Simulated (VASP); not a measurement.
# KNaCl2 (R-3m) in VASP: further runs

KNaCl2 is run at these levels: PBEsol; tasks: single point.

Everything below comes from runs of VASP 6.6.1. Logs are shortened: lines on timing, memory, paths and dates and some standing lists are left out, and cuts for length are marked.

## 1. The cell of the first run

It takes space group R-3m (No. 166, trigonal). The conventional cell has a = 4.110 Å, b = 4.110 Å, c = 20.848 Å, α = 90.00°, β = 90.00°, γ = 120.00°. K (site symmetry -3m) has 6 Cl at 3.06 Å and 6 K at 4.11 Å and 6 Na at 4.21 Å within 4.3 Å. Within 3.7 Å of Na (site symmetry -3m) lie 6 Cl at 2.83 Å. Cl (site symmetry 3m) has 3 Na at 2.83 Å and 3 K at 3.06 Å within 3.7 Å.

## 2. Single point, PBEsol (strain -0.015 along x and y, +0.000 along z)

Input file INCAR:

```
PREC = Accurate
ENCUT = 520
EDIFF = 1E-6
ISMEAR = 0
SIGMA = 0.05
LREAL = F
LASPH = T
NELM = 80
ALGO = Normal
ISIF = 2
LWAVE = F
LCHARG = T
GGA = PS
LELF = T
LVHAR = T
NBANDS = 23
```

Input file KPOINTS:

```
regular mesh
0
Gamma
  6 6 6
```

Input file POSCAR:

```
KNaCl2
1.0
    2.0550256422      1.1864696077      6.9494889109
   -2.0550256422      1.1864696077      6.9494889109
    0.0000000000     -2.3729392154      6.9494889109
K Na Cl
1 1 2
Direct
    0.5000000000      0.5000000000      0.5000000000
    0.0000000000      0.0000000000      0.0000000000
    0.7404658000      0.7404658000      0.7404658000
    0.2595342000      0.2595342000      0.2595342000
```

Potentials or basis: VASP PAW PBE potentials, release 64 (K_sv, Na_pv, Cl).

Started as:

```sh
$ cat potpaw_PBE.64/K_sv/POTCAR potpaw_PBE.64/Na_pv/POTCAR potpaw_PBE.64/Cl/POTCAR > POTCAR
$ mpirun -np 1 vasp_std > vasp.out
```

OUTCAR:

```text
PREC = Accurate
   ENCUT = 520
   EDIFF = 1E-6
   ISMEAR = 0
   LREAL = F
   LASPH = T
   NELM = 80
   ISIF = 2
   GGA = PS

 ion  position               nearest neighbor table
   1  0.500  0.500  0.500-   4 3.06   3 3.06   4 3.06   4 3.06   3 3.06   3 3.06
   2  0.000  0.000  0.000-
   3  0.740  0.740  0.740-   1 3.06   1 3.06   1 3.06
   4  0.260  0.260  0.260-   1 3.06   1 3.06   1 3.06

  LATTYP: Found a trigonal (rhomboedric) cell.
 ALAT       =     7.3434485525
 COS(alpha) =     0.8433738138

  Lattice vectors:

 A1 = (   2.0550256422,   1.1864696077,   6.9494889109)
 A2 = (  -2.0550256422,   1.1864696077,   6.9494889109)
 A3 = (   0.0000000000,  -2.3729392154,   6.9494889109)

Analysis of symmetry for initial positions (statically):
=====================================================================
 Subroutine PRICEL returns:
 Original cell was already a primitive cell.

 Routine SETGRP: Setting up the symmetry group for a
 trigonal (rhombohedral) supercell.

 Subroutine GETGRP returns: Found 12 space group operations
 (whereof 12 operations were pure point group operations)
 out of a pool of 12 trial point group operations.

The static configuration has the point symmetry D_3d.

Analysis of symmetry for dynamics (positions and initial velocities):
=====================================================================
 Subroutine PRICEL returns:
 Original cell was already a primitive cell.

 Routine SETGRP: Setting up the symmetry group for a
 trigonal (rhombohedral) supercell.

 Subroutine GETGRP returns: Found 12 space group operations
 (whereof 12 operations were pure point group operations)
 out of a pool of 12 trial point group operations.

The dynamic configuration has the point symmetry D_3d.

 Subroutine INISYM returns: Found 12 space group operations
 (whereof 12 operations are pure point group operations),
 and found     1 'primitive' translations

----------------------------------------------------------------------------------------

                                     Primitive cell

  volume of cell :     101.6665

[... 80 lines left out ...]
   NGX,Y,Z   is equivalent  to a cutoff of  12.68, 12.68, 12.68 a.u.
   NGXF,Y,Z  is equivalent  to a cutoff of  25.36, 25.36, 25.36 a.u.
 SYSTEM =  unknown system
   PREC   = accura    normal or accurate (medium, high low for compatibility)
   ISTART =      0    job   : 0-new  1-cont  2-samecut
   ICHARG =      2    charge: 1-file 2-atom 10-const
   ISPIN  =      1    spin polarized calculation?
   LNONCOLLINEAR =      F non collinear calculations
   LSORBIT =      F    spin-orbit coupling
   LASPH  =      T    aspherical Exc in radial PAW
   ENCUT  =  520.0 eV  38.22 Ry    6.18 a.u.  13.65 13.65 13.65*2*pi/ulx,y,z
   NELM   =     80;   NELMIN=  2; NELMDL= -5     # of ELM steps
   EDIFF  = 0.1E-05   stopping-criterion for ELM
   LREAL  =      F    real-space projection
[... 7 lines left out ...]
   TEBEG  =    0.0;   TEEND  =   0.0 temperature during run
   PSTRESS=    0.0 pullay stress
   NELECT =      30.0000    total number of electrons
   NUPDOWN=      -1.0000    fix difference up-down
   EMIN   =  10.00;   EMAX   =-10.00  energy-range for DOS
   EFERMI =   0.00;   METHOD = LEGACY
   ISMEAR =     0;   SIGMA  =   0.05  broadening in eV -4-tet -1-fermi 0-gaus
   EFERMI_NEDOS =   21; number of points for ismear=-14 and -15
   IALGO  =     38    algorithm
   IMIX   =      4    mixing-type and parameters
     AMIX     =   0.40;   BMIX     =  1.00
     AMIX_MAG =   1.60;   BMIX_MAG =  1.00
  volume/ion in A,a.u.               =      25.42       171.52
  Fermi-wavevector in a.u.,A,eV,Ry     =   1.089907  2.059625 16.162310  1.187896
  Thomas-Fermi vector in A             =   2.226120
   LORBIT       =      0    0 simple, 1 ext, 2 COOP (PROOUT), +10 PAW based schemes
   GGA     = PS    functional components
   LHFCALC =     F    Hartree Fock is set to
   AEXX    =    0.0000 exact exchange contribution
   IVDW    =     0    specifies the selected vdW correction
   LEPSILON=     F    determine dielectric tensor
   LRPA    =     F    only Hartree local field effects (RPA)
 non-spin polarized calculation
 Gauss-broadening in eV      SIGMA  =   0.05
  energy-cutoff  :      520.00
  volume of cell :      101.67
 maximum number of plane-waves:      2797
 NGX is ok and might be reduce to    56
   NGX = 27   NGY = 27   NGZ = 27

 number of electron      29.9999996 magnetization

 Free energy of the ion-electron system (eV)
  ---------------------------------------------------
  ext. energy  EPLUGINS =         0.00000000
  ---------------------------------------------------
  free energy    TOTEN  =       -13.95015387 eV

  energy without entropy =      -13.95015387  energy(sigma->0) =      -13.95015387

 E-fermi :  -0.8066     XC(G=0):  -8.2248

 val. band max:       -1.1266991205   @ k =   0.0000   0.0000   0.0000
 cond. band min:       3.9095389158   @ k =   0.0000   0.0000   0.0000
 fundamental gap:      5.0362380364
 Fermi energy:        -0.8065747657

 k-point     1 :       0.0000    0.0000    0.0000
  band No.  band energies     occupation
      1     -28.2124      2.00000
      2     -21.7228      2.00000
      3     -21.6970      2.00000
      4     -21.6970      2.00000
      5     -13.5744      2.00000
      6     -13.5565      2.00000
[... 613 lines left out ...]
     22       9.5250      0.00000
     23       9.9400      0.00000

 [... further k-points ...]

------------------------ aborting loop because EDIFF is reached ----------------------------------------

  FORCE on cell =-STRESS in cart. coord.  units (eV):
  Direction    XX          YY          ZZ          XY          YZ          ZX
  --------------------------------------------------------------------------------------
  -------------------------------------------------------------------------------------
  Total        0.3990426      0.3990426      0.1305062     -0.0000000     -0.0000000      0.0000000
  in kB        6.2885695      6.2885695      2.0566653     -0.0000000     -0.0000000      0.0000000
  external PRESSURE =       4.8779348 kB  Pullay stress =       0.0000000 kB

 VOLUME and BASIS-vectors are now :
 -----------------------------------------------------------------------------
  energy-cutoff  :      520.00
  volume of cell :      101.67
      direct lattice vectors                 reciprocal lattice vectors
     2.055025642  1.186469608  6.949488911     0.243305966  0.140472765  0.047965158
    -2.055025642  1.186469608  6.949488911    -0.243305966  0.140472765  0.047965158
     0.000000000 -2.372939215  6.949488911     0.000000000 -0.280945530  0.047965158

 POSITION                                       TOTAL-FORCE (eV/Angst)
 -----------------------------------------------------------------------------------
      0.00000      0.00000     10.42423         0.000000      0.000000     -0.000000
      0.00000      0.00000      0.00000         0.000000      0.000000     -0.000000
      0.00000      0.00000     15.43758         0.000000     -0.000000      0.043451
      0.00000      0.00000      5.41089         0.000000      0.000000     -0.043451
 -----------------------------------------------------------------------------------
    total drift:                                0.000000      0.000000      0.000000

  FREE ENERGIE OF THE ION-ELECTRON SYSTEM (eV)
  ---------------------------------------------------
  free  energy   TOTEN  =       -13.9501538713 eV

  energy  without entropy=      -13.9501538713  energy(sigma->0) =      -13.95015387
```

stdout:

```text
POSCAR found type information on POSCAR K NaCl
 POSCAR found :  3 types and       4 ions
 scaLAPACK will be used
 -----------------------------------------------------------------------------
|                                                                             |
|                                                                             |
|     You enforced a specific xc type in the INCAR file but a different       |
|     I HOPE YOU KNOW WHAT YOU ARE DOING!                                     |
|                                                                             |
 -----------------------------------------------------------------------------

 LDA part: xc-table for (Slater+PW92), standard interpolation
 POSCAR, INCAR and KPOINTS ok, starting setup
 FFT: planning ... GRIDC
 FFT: planning ... GRID_SOFT
 FFT: planning ... GRID
 WAVECAR not read
 entering main loop
```

Run time: 100 s. Hardware: 1 thread of Intel Xeon 6975P-C (Granite Rapids), shared host; peak memory 0.45 GiB.

Results:

- Free energy: -13.9502 eV
- Pressure: 0.5 GPa
- Largest force: 0.043 eV/Å
- Band gap on the k mesh: 5.04 eV

Forces on the atoms (eV/Å):
```
K    0.000  0.000  0.000
Na   0.000  0.000  0.000
Cl   0.000  0.000  0.043
Cl   0.000  0.000 -0.043
```

Stress tensor (GPa, compression positive):
```
0.63 0.00 0.00
0.00 0.63 0.00
0.00 0.00 0.21
```

Levels at points of the mesh, in eV from the valence-band top:
| k point | band 11 | band 12 | band 13 | band 14 | band 15 | band 16 | band 17 | band 18 | band 19 | band 20 |
| --- | --- | --- | --- | --- | --- | --- | --- | --- | --- | --- |
| (0.00, 0.00, 0.00) | -0.32 | -0.32 | -0.03 | 0.00 | 0.00 | 5.04 | 7.30 | 7.92 | 8.97 | 8.97 |
| (0.50, 0.00, 0.00) | -1.35 | -0.76 | -0.56 | -0.39 | -0.22 | 6.96 | 8.04 | 8.36 | 9.28 | 9.65 |
| (0.50, 0.50, 0.00) | -1.25 | -0.46 | -0.44 | -0.41 | -0.33 | 6.61 | 7.38 | 7.96 | 9.83 | 10.71 |
| (0.50, 0.50, 0.50) | -0.70 | -0.18 | -0.18 | -0.15 | -0.15 | 6.39 | 6.46 | 7.43 | 9.19 | 9.19 |

Caveat: the cell differs from its parent crystal (strain -0.015 along x and y, +0.000 along z); the PAW data sets were made with another functional, which shifts forces and pressure a little.

## 3. Single point, PBEsol (strain +0.000 along x and y, -0.015 along z)

Input file INCAR:

```
SYSTEM = KNaCl2
PREC = Accurate
ENCUT = 520
EDIFF = 1E-7
ISMEAR = 0
SIGMA = 0.05
LREAL = .False.
LASPH = .True.
NELM = 100
ALGO = Normal
ISIF = 2
LWAVE = .False.
LCHARG = .False.
GGA = PS
NBANDS = 23
```

Input file KPOINTS:

```
regular mesh
0
Gamma
  6 6 6
  0 0 0
```

Input file POSCAR:

```
KNaCl2
1.0
    2.0863204489      1.2045376728      6.8452465772
   -2.0863204489      1.2045376728      6.8452465772
    0.0000000000     -2.4090753456      6.8452465772
K Na Cl
1 1 2
Direct
    0.5000000000      0.5000000000      0.5000000000
    0.0000000000      0.0000000000      0.0000000000
    0.7404658000      0.7404658000      0.7404658000
    0.2595342000      0.2595342000      0.2595342000
```

Potentials or basis: VASP PAW PBE potentials, release 64 (K_sv, Na_pv, Cl).

Started as:

```sh
$ cat potpaw_PBE.64/K_sv/POTCAR potpaw_PBE.64/Na_pv/POTCAR potpaw_PBE.64/Cl/POTCAR > POTCAR
$ mpirun -np 1 vasp_std > vasp.out
```

OUTCAR:

```text
SYSTEM = KNaCl2
   PREC = Accurate
   ENCUT = 520
   EDIFF = 1E-7
   ISMEAR = 0
   LREAL = .False.
   LASPH = .True.
   NELM = 100
   ISIF = 2
   GGA = PS

 ion  position               nearest neighbor table
   1  0.500  0.500  0.500-   4 3.07   4 3.07   3 3.07   3 3.07   4 3.07   3 3.07
   2  0.000  0.000  0.000-
   3  0.740  0.740  0.740-   1 3.07   1 3.07   1 3.07
   4  0.260  0.260  0.260-   1 3.07   1 3.07   1 3.07

  LATTYP: Found a trigonal (rhomboedric) cell.
 ALAT       =     7.2567930054
 COS(alpha) =     0.8346886949

  Lattice vectors:

 A1 = (   2.0863204489,   1.2045376728,   6.8452465772)
 A2 = (  -2.0863204489,   1.2045376728,   6.8452465772)
 A3 = (   0.0000000000,  -2.4090753456,   6.8452465772)

Analysis of symmetry for initial positions (statically):
=====================================================================
 Subroutine PRICEL returns:
 Original cell was already a primitive cell.

 Routine SETGRP: Setting up the symmetry group for a
 trigonal (rhombohedral) supercell.

[... 168 lines left out ...]

  energy without entropy =      -13.95557472  energy(sigma->0) =      -13.95557472

 E-fermi :  -0.8796     XC(G=0):  -8.1568

 val. band max:       -1.1908103491   @ k =   0.0000   0.0000   0.0000
 cond. band min:       3.7846980897   @ k =   0.0000   0.0000   0.0000
 fundamental gap:      4.9755084387
 Fermi energy:        -0.8795915944

 k-point     1 :       0.0000    0.0000    0.0000
  band No.  band energies     occupation
      1     -28.2781      2.00000
      2     -21.8658      2.00000
      3     -21.8361      2.00000
      4     -21.8361      2.00000
      5     -13.6281      2.00000
      6     -13.5910      2.00000
[... 613 lines left out ...]
     22       9.4368      0.00000
     23       9.8613      0.00000

 [... further k-points ...]

------------------------ aborting loop because EDIFF is reached ----------------------------------------

  FORCE on cell =-STRESS in cart. coord.  units (eV):
  Direction    XX          YY          ZZ          XY          YZ          ZX
  --------------------------------------------------------------------------------------
  -------------------------------------------------------------------------------------
  Total        0.0797337      0.0797337      0.1626466      0.0000000      0.0000000      0.0000000
  in kB        1.2376860      1.2376860      2.5247232      0.0000000      0.0000000      0.0000000
  external PRESSURE =       1.6666984 kB  Pullay stress =       0.0000000 kB

 VOLUME and BASIS-vectors are now :
 -----------------------------------------------------------------------------
  energy-cutoff  :      520.00
  volume of cell :      103.21
      direct lattice vectors                 reciprocal lattice vectors
     2.086320449  1.204537673  6.845246577     0.239656377  0.138365674  0.048695592
    -2.086320449  1.204537673  6.845246577    -0.239656377  0.138365674  0.048695592
     0.000000000 -2.409075346  6.845246577     0.000000000 -0.276731348  0.048695592

 POSITION                                       TOTAL-FORCE (eV/Angst)
 -----------------------------------------------------------------------------------
      0.00000      0.00000     10.26787        -0.000000      0.000000     -0.000000
      0.00000      0.00000      0.00000         0.000000     -0.000000      0.000000
      0.00000      0.00000     15.20601         0.000000     -0.000000      0.040113
      0.00000      0.00000      5.32973         0.000000     -0.000000     -0.040113
 -----------------------------------------------------------------------------------
    total drift:                               -0.000000     -0.000000      0.000000

  FREE ENERGIE OF THE ION-ELECTRON SYSTEM (eV)
  ---------------------------------------------------
  free  energy   TOTEN  =       -13.9555747213 eV

  energy  without entropy=      -13.9555747213  energy(sigma->0) =      -13.95557472
```

OSZICAR:

```text
N       E                     dE             d eps       ncg     rms          rms(c)
DAV:   1     0.260170532051E+03    0.26017E+03   -0.14008E+04  1496   0.123E+03
DAV:   2     0.113029549966E+02   -0.24887E+03   -0.23182E+03  1592   0.332E+02
DAV:   3    -0.133438904987E+02   -0.24647E+02   -0.24422E+02  2252   0.101E+02
DAV:   4    -0.143376917581E+02   -0.99380E+00   -0.99118E+00  2250   0.171E+01
DAV:   5    -0.143613190365E+02   -0.23627E-01   -0.23625E-01  2110   0.222E+00    0.419E+00
DAV:   6    -0.139660269022E+02    0.39529E+00   -0.72648E-01  1858   0.433E+00    0.330E+00
DAV:   7    -0.139422523832E+02    0.23775E-01   -0.19938E-01  2147   0.221E+00    0.193E+00
DAV:   8    -0.139547826596E+02   -0.12530E-01   -0.28778E-02  1887   0.113E+00    0.313E-01
DAV:   9    -0.139547571245E+02    0.25535E-04   -0.26187E-03  2286   0.298E-01    0.115E-01
DAV:  10    -0.139555113032E+02   -0.75418E-03   -0.84652E-04  1787   0.154E-01    0.582E-02
DAV:  11    -0.139555700611E+02   -0.58758E-04   -0.97309E-05  2150   0.570E-02    0.103E-02
DAV:  12    -0.139555734286E+02   -0.33674E-05   -0.71774E-06  1990   0.139E-02    0.568E-03
DAV:  13    -0.139555744440E+02   -0.10154E-05   -0.94728E-07  1900   0.475E-03    0.151E-03
DAV:  14    -0.139555747211E+02   -0.27714E-06   -0.53975E-07  1829   0.370E-03    0.724E-04
DAV:  15    -0.139555747213E+02   -0.12597E-09   -0.14970E-08  1805   0.748E-04
   1 F= -.13955575E+02 E0= -.13955575E+02  d E =-.195048E-20
```

Wall time 1.9 min (1 thread of Intel Xeon 6975P-C (Granite Rapids), shared host); peak memory 0.39 GiB.

Results:

```yaml
Free_energy: -13.9556 eV
Pressure: 0.2 GPa
Largest_force: 0.040 eV/Å
Band_gap_on_the_k_mesh: 4.98 eV
```

Forces on the atoms (eV/Å):
```
K    0.000  0.000  0.000
Na   0.000  0.000  0.000
Cl   0.000  0.000  0.040
Cl   0.000  0.000 -0.040
```

Caveat: the cell differs from its parent crystal (strain +0.000 along x and y, -0.015 along z); the PAW data sets were made with another functional, which shifts forces and pressure a little.
